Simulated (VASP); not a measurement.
# Ti3In (Fm-3m) in VASP: further runs

Ti3In is run at these levels: r2SCAN; tasks: single point, relaxation of cell and atoms.

All numbers are computed with VASP 6.6.1; they aren't measurements. Logs are shortened: lines on timing, memory, paths and dates and some standing lists are left out, and cuts for length are marked.

### Step 1. The cell of the first run

It takes space group Fm-3m (No. 225, cubic). Conventional cell: a = 6.601 Å, b = 6.601 Å, c = 6.601 Å, α = 90.00°, β = 90.00°, γ = 90.00°. Ti (site symmetry -43m) has 4 In at 2.86 Å and 10 Ti at 2.86 to 3.30 Å within 3.8 Å. Within 3.8 Å of Ti (site symmetry m-3m) lie 8 Ti at 2.86 Å and 6 In at 3.30 Å. In (site symmetry m-3m) has 14 Ti at 2.86 to 3.30 Å within 3.8 Å.

### Step 2. Single point, r2SCAN

Contents of POSCAR:

```
Ti3In
1.0
    0.0000000000      3.3002570270      3.3002570270
    3.3002570270      0.0000000000      3.3002570270
    3.3002570270      3.3002570270      0.0000000000
Ti In
3 1
Direct
    0.7500000000      0.7500000000      0.7500000000
    0.0000000000      0.0000000000      0.0000000000
    0.2500000000      0.2500000000      0.2500000000
    0.5000000000      0.5000000000      0.5000000000
```

Contents of INCAR.step1:

```
SYSTEM = Ti3In
PREC = Accurate ; ENCUT = 520
ISMEAR = -1 ; SIGMA = 0.1
LREAL = .False. ; LASPH = .True.
NELM = 60 ; NBANDS = 32
GGA = PE ; ALGO = Normal
EDIFF = 1E-4 ; LWAVE = .True.
LCHARG = .False.
```

Contents of INCAR.step2:

```
SYSTEM = Ti3In
PREC = Accurate ; ENCUT = 520
EDIFF = 1E-7 ; ISMEAR = -1
SIGMA = 0.1 ; LREAL = .False.
LASPH = .True. ; NELM = 60
ALGO = Normal ; ISIF = 2
LWAVE = .False. ; LCHARG = .True.
METAGGA = R2SCAN ; LMIXTAU = .True.
LELF = .True. ; LVHAR = .True.
NBANDS = 32 ; ISTART = 1
```

Contents of KPOINTS:

```
regular mesh
0
Gamma
  5 5 5
  0 0 0
```

Potentials or basis: VASP PAW PBE potentials, release 64 (Ti_sv, In_d).

Launch:

```sh
> cat potpaw_PBE.64/Ti_sv/POTCAR potpaw_PBE.64/In_d/POTCAR > POTCAR
> cp INCAR.step1 INCAR
> mpirun -np 1 vasp_std > vasp.out
> cp INCAR.step2 INCAR
> mpirun -np 1 vasp_std > vasp.out
```

OUTCAR:

```text
SYSTEM = Ti3In
   PREC = Accurate
   ENCUT = 520
   EDIFF = 1E-7
   ISMEAR = -1
   LREAL = .False.
   LASPH = .True.
   NELM = 60
   ISIF = 2
   METAGGA = R2SCAN
   ISTART = 1

 ion  position               nearest neighbor table
   1  0.750  0.750  0.750-   4 2.86   4 2.86   4 2.86   2 2.86   4 2.86   2 2.86   2 2.86   2 2.86

   2  0.000  0.000  0.000-   1 2.86   1 2.86   1 2.86   1 2.86   3 2.86   3 2.86   3 2.86   3 2.86
                             4 3.30   4 3.30   4 3.30   4 3.30   4 3.30   4 3.30
   3  0.250  0.250  0.250-   2 2.86   2 2.86   2 2.86   2 2.86   4 2.86   4 2.86   4 2.86   4 2.86

   4  0.500  0.500  0.500-   3 2.86   3 2.86   3 2.86   1 2.86   3 2.86   1 2.86   1 2.86   1 2.86
                             2 3.30   2 3.30   2 3.30   2 3.30   2 3.30   2 3.30

  LATTYP: Found a face centered cubic cell.
 ALAT       =     6.6005140540

  Lattice vectors:

 A1 = (   0.0000000000,   3.3002570270,   3.3002570270)
 A2 = (   3.3002570270,   0.0000000000,   3.3002570270)
 A3 = (   3.3002570270,   3.3002570270,   0.0000000000)

Analysis of symmetry for initial positions (statically):
=====================================================================
 Subroutine PRICEL returns:
 Original cell was already a primitive cell.

 Routine SETGRP: Setting up the symmetry group for a
 face centered cubic supercell.

 Subroutine GETGRP returns: Found 48 space group operations
 (whereof 48 operations were pure point group operations)
 out of a pool of 48 trial point group operations.

The static configuration has the point symmetry O_h .

Analysis of symmetry for dynamics (positions and initial velocities):
=====================================================================
 Subroutine PRICEL returns:
 Original cell was already a primitive cell.

 Routine SETGRP: Setting up the symmetry group for a
 face centered cubic supercell.

 Subroutine GETGRP returns: Found 48 space group operations
 (whereof 48 operations were pure point group operations)
 out of a pool of 48 trial point group operations.

The dynamic configuration has the point symmetry O_h .

 Subroutine INISYM returns: Found 48 space group operations
 (whereof 48 operations are pure point group operations),
 and found     1 'primitive' translations

----------------------------------------------------------------------------------------

                                     Primitive cell

[... 77 lines left out ...]
   ENCUT  =  520.0 eV  38.22 Ry    6.18 a.u.   8.68  8.68  8.68*2*pi/ulx,y,z
   NELM   =     60;   NELMIN=  2; NELMDL=  0     # of ELM steps
   EDIFF  = 0.1E-06   stopping-criterion for ELM
   LREAL  =      F    real-space projection
   EDIFFG = 0.1E-05   stopping-criterion for IOM
   NSW    =      0    number of steps for IOM
   IBRION =     -1    ionic relax: 0-MD 1-quasi-New 2-CG
   NFREE  =      0    steps in history (QN), initial steepest desc. (CG)
   ISIF   =      2    stress and relaxation
   ISYM   =      2    0-nonsym 1-usesym 2-fastsym
   POTIM  = 0.5000    time-step for ionic-motion
   TEBEG  =    0.0;   TEEND  =   0.0 temperature during run
   PSTRESS=    0.0 pullay stress
   NELECT =      49.0000    total number of electrons
   NUPDOWN=      -1.0000    fix difference up-down
   EMIN   =  10.00;   EMAX   =-10.00  energy-range for DOS
   EFERMI =   0.00;   METHOD = LEGACY
   ISMEAR =    -1;   SIGMA  =   0.10  broadening in eV -4-tet -1-fermi 0-gaus
   EFERMI_NEDOS =   21; number of points for ismear=-14 and -15
   IALGO  =     38    algorithm
   IMIX   =      4    mixing-type and parameters
     AMIX     =   0.40;   BMIX     =  1.00
     AMIX_MAG =   1.60;   BMIX_MAG =  1.00
  volume/ion in A,a.u.               =      17.97       121.29
  Fermi-wavevector in a.u.,A,eV,Ry     =   1.440729  2.722584 28.241631  2.075701
  Thomas-Fermi vector in A             =   2.559441
   LORBIT       =      0    0 simple, 1 ext, 2 COOP (PROOUT), +10 PAW based schemes
   METAGGA = R2SCAN    functional components
   LHFCALC =     F    Hartree Fock is set to
   AEXX    =    0.0000 exact exchange contribution
   IVDW    =     0    specifies the selected vdW correction
   LEPSILON=     F    determine dielectric tensor
   LRPA    =     F    only Hartree local field effects (RPA)
 non-spin polarized calculation
  energy-cutoff  :      520.00
  volume of cell :       71.89
 maximum number of plane-waves:      1956
   NGX = 17   NGY = 17   NGZ = 17

 number of electron      48.9999993 magnetization

 Free energy of the ion-electron system (eV)
  ---------------------------------------------------
  ext. energy  EPLUGINS =         0.00000000
  ---------------------------------------------------
  free energy    TOTEN  =       -61.74797756 eV

  energy without entropy =      -61.52057300  energy(sigma->0) =      -61.63427528

 E-fermi :   8.8289     XC(G=0): -12.5021

 val. band max:        8.7926541000   @ k =   0.4000   0.0000   0.0000
 cond. band min:       8.8397821823   @ k =   0.0000   0.0000   0.0000
 fundamental gap:      0.0471280823
 Fermi energy:         8.8288653560

 k-point     1 :       0.0000    0.0000    0.0000
  band No.  band energies     occupation
      1     -50.2712      2.00000
      2     -50.2280      2.00000
      3     -49.9058      2.00000
      4     -25.5181      2.00000
      5     -25.5179      2.00000
      6     -25.5179      2.00000
[... 339 lines left out ...]
     31      11.5158      0.00000
     32      11.5797      0.00000

------------------------ aborting loop because EDIFF is reached ----------------------------------------

  FORCE on cell =-STRESS in cart. coord.  units (eV):
  Direction    XX          YY          ZZ          XY          YZ          ZX
  --------------------------------------------------------------------------------------
  -------------------------------------------------------------------------------------
  Total        0.1666652      0.1666652      0.1666652      0.0000000      0.0000000      0.0000000
  in kB        3.7143448      3.7143448      3.7143448      0.0000000      0.0000000      0.0000000
  external PRESSURE =       3.7143448 kB  Pullay stress =       0.0000000 kB

 VOLUME and BASIS-vectors are now :
 -----------------------------------------------------------------------------
  energy-cutoff  :      520.00
  volume of cell :       71.89
      direct lattice vectors                 reciprocal lattice vectors
     0.000000000  3.300257027  3.300257027    -0.151503351  0.151503351  0.151503351
     3.300257027  0.000000000  3.300257027     0.151503351 -0.151503351  0.151503351
     3.300257027  3.300257027  0.000000000     0.151503351  0.151503351 -0.151503351

 POSITION                                       TOTAL-FORCE (eV/Angst)
 -----------------------------------------------------------------------------------
      4.95039      4.95039      4.95039        -0.000000     -0.000000     -0.000000
      0.00000      0.00000      0.00000         0.000000      0.000000     -0.000000
      1.65013      1.65013      1.65013         0.000000      0.000000      0.000000
      3.30026      3.30026      3.30026         0.000000      0.000000     -0.000000
 -----------------------------------------------------------------------------------
    total drift:                                0.000000      0.000000      0.000000

  FREE ENERGIE OF THE ION-ELECTRON SYSTEM (eV)
  ---------------------------------------------------
  free  energy   TOTEN  =       -61.7479775589 eV

  energy  without entropy=      -61.5205729959  energy(sigma->0) =      -61.63427528
```

OUTCAR.step1:

```text
SYSTEM = Ti3In
   PREC = Accurate
   ENCUT = 520
   ISMEAR = -1
   LREAL = .False.
   LASPH = .True.
[... 564 lines left out ...]
      0.00000      0.00000      0.00000        -0.000000     -0.000000     -0.000000
      1.65013      1.65013      1.65013         0.000000      0.000000      0.000000
      3.30026      3.30026      3.30026        -0.000000     -0.000000     -0.000000
 -----------------------------------------------------------------------------------
    total drift:                                0.000000      0.000000      0.000000

  FREE ENERGIE OF THE ION-ELECTRON SYSTEM (eV)
  ---------------------------------------------------
  free  energy   TOTEN  =       -26.2333406016 eV

  energy  without entropy=      -25.9929066100  energy(sigma->0) =      -26.11312361
```

OSZICAR.step1:

```text
N       E                     dE             d eps       ncg     rms          rms(c)
DAV:   1     0.578496925106E+03    0.57850E+03   -0.23855E+04   648   0.201E+03
DAV:   2     0.390834288410E+02   -0.53941E+03   -0.52715E+03   640   0.559E+02
DAV:   3    -0.223564979859E+02   -0.61440E+02   -0.59231E+02   968   0.177E+02
DAV:   4    -0.292535168896E+02   -0.68970E+01   -0.67684E+01   992   0.498E+01
DAV:   5    -0.296086440229E+02   -0.35513E+00   -0.35497E+00   976   0.101E+01    0.150E+01
DAV:   6    -0.261849542922E+02    0.34237E+01   -0.16801E+01   856   0.308E+01    0.363E+00
DAV:   7    -0.262224502964E+02   -0.37496E-01   -0.13041E+00   912   0.772E+00    0.255E+00
DAV:   8    -0.262421868065E+02   -0.19737E-01   -0.20892E-01   904   0.473E+00    0.147E+00
DAV:   9    -0.262409866925E+02    0.12001E-02   -0.19162E-01   880   0.502E+00    0.993E-01
DAV:  10    -0.262325343900E+02    0.84523E-02   -0.50935E-02   880   0.202E+00    0.234E-01
DAV:  11    -0.262332121726E+02   -0.67778E-03   -0.85968E-03   968   0.660E-01    0.797E-02
DAV:  12    -0.262333460658E+02   -0.13389E-03   -0.32180E-04   696   0.133E-01    0.534E-02
DAV:  13    -0.262333406016E+02    0.54642E-05   -0.83843E-05   560   0.100E-01
   1 F= -.26233341E+02 E0= -.26113124E+02  d E =-.240434E+00
```

Wall time 78 s (1 thread of Intel Xeon 6975P-C (Granite Rapids), shared host); peak memory 0.22 GiB.

What came out:

```yaml
Free_energy: -61.7480 eV
Pressure: 0.4 GPa
Band_gap_on_the_k_mesh: zero (an odd number of electrons rules out a gap without spin polarisation)
```

Caveat: the PAW data sets were made with another functional, which shifts forces and pressure a little; spin-orbit coupling is left out, which moves the levels of the heavy elements.

### Step 3. Relaxation of cell and atoms, r2SCAN

This run uses another cell than the first one, of 18.31 Å³/atom.

Contents of POSCAR:

```
Ti3In
1.0
    0.0000000000      3.3210580000      3.3210580000
    3.3210580000      0.0000000000      3.3210580000
    3.3210580000      3.3210580000      0.0000000000
Ti In
3 1
Direct
    0.7500000000      0.7500000000      0.7500000000
    0.0000000000      0.0000000000      0.0000000000
    0.2500000000      0.2500000000      0.2500000000
    0.5000000000      0.5000000000      0.5000000000
```

Contents of INCAR.step1:

```
SYSTEM = Ti3In
PREC = Accurate
ENCUT = 600
ISMEAR = -1
SIGMA = 0.1
LREAL = .FALSE.
LASPH = .TRUE.
NELM = 80
GGA = PE
ALGO = Normal
EDIFF = 1E-4
LWAVE = .TRUE.
LCHARG = .FALSE.
```

Contents of INCAR.step2:

```
SYSTEM = Ti3In
PREC = Accurate
ENCUT = 600
EDIFF = 1E-7
ISMEAR = -1
SIGMA = 0.1
LREAL = .FALSE.
LASPH = .TRUE.
NELM = 80
ALGO = Normal
ISIF = 3
LWAVE = .FALSE.
LCHARG = .FALSE.
METAGGA = R2SCAN
LMIXTAU = .TRUE.
IBRION = 2
NSW = 60
EDIFFG = -0.03
ISTART = 1
```

Contents of KPOINTS:

```
Automatic mesh
0
G
  5 5 5
  0 0 0
```

Potentials or basis: VASP PAW PBE potentials, release 64 (Ti_sv, In_d).

Launch:

```sh
> cat potpaw_PBE.64/Ti_sv/POTCAR potpaw_PBE.64/In_d/POTCAR > POTCAR
> cp INCAR.step1 INCAR
> mpirun -np 1 vasp_std > vasp.out
> cp INCAR.step2 INCAR
> mpirun -np 1 vasp_std > vasp.out
```

Wall time 4.4 min (1 thread of Intel Xeon 6975P-C (Granite Rapids), shared host); peak memory 0.28 GiB.

It converged, with:

- Free energy: -61.7480 eV
- Relaxed volume: 18.04 Å³/atom
- Relaxed cell: a = 4.673 Å, b = 4.673 Å, c = 4.673 Å, α = 60.00°, β = 60.00°, γ = 60.00°
- Space group after relaxing (to 0.1 Å): Fm-3m (No. 225)
- Energy gained by relaxing: 1.5 meV/atom
- Ionic steps: 3
- Pressure after relaxing: 0.0 GPa
- Band gap on the k mesh: zero (an odd number of electrons rules out a gap without spin polarisation)

Step by step:
```tsv
step	energy change (eV)	largest force (eV/Å)	pressure (GPa)	volume (Å³)
1	0.0000	0.0000	-1.66	73.26
2	-0.0019	0.0000	1.43	71.26
3	-0.0058	0.0000	0.00	72.15
```

Final structure:
```cif
data_structure
_symmetry_space_group_name_H-M 'P 1'
_symmetry_Int_Tables_number 1
_cell_length_a 4.6729
_cell_length_b 4.6729
_cell_length_c 4.6729
_cell_angle_alpha 60.000
_cell_angle_beta 60.000
_cell_angle_gamma 60.000
_cell_volume 72.15
loop_
_atom_site_label
_atom_site_type_symbol
_atom_site_fract_x
_atom_site_fract_y
_atom_site_fract_z
_atom_site_occupancy
Ti1 Ti 0.75000 0.75000 0.75000 1
Ti2 Ti 0.00000 0.00000 0.00000 1
Ti3 Ti 0.25000 0.25000 0.25000 1
In1 In 0.50000 0.50000 0.50000 1
```

Levels at points of the mesh, in eV from the Fermi level:
```tsv
k point	band 20	band 21	band 22	band 23	band 24	band 25	band 26	band 27	band 28	band 29
(0.00, 0.00, 0.00)	-1.78	-1.78	-1.34	-1.34	0.01	0.01	0.01	2.50	2.50	2.50
```

Caveat: the PAW data sets were made with another functional, which shifts forces and pressure a little; spin-orbit coupling is left out, which moves the levels of the heavy elements.
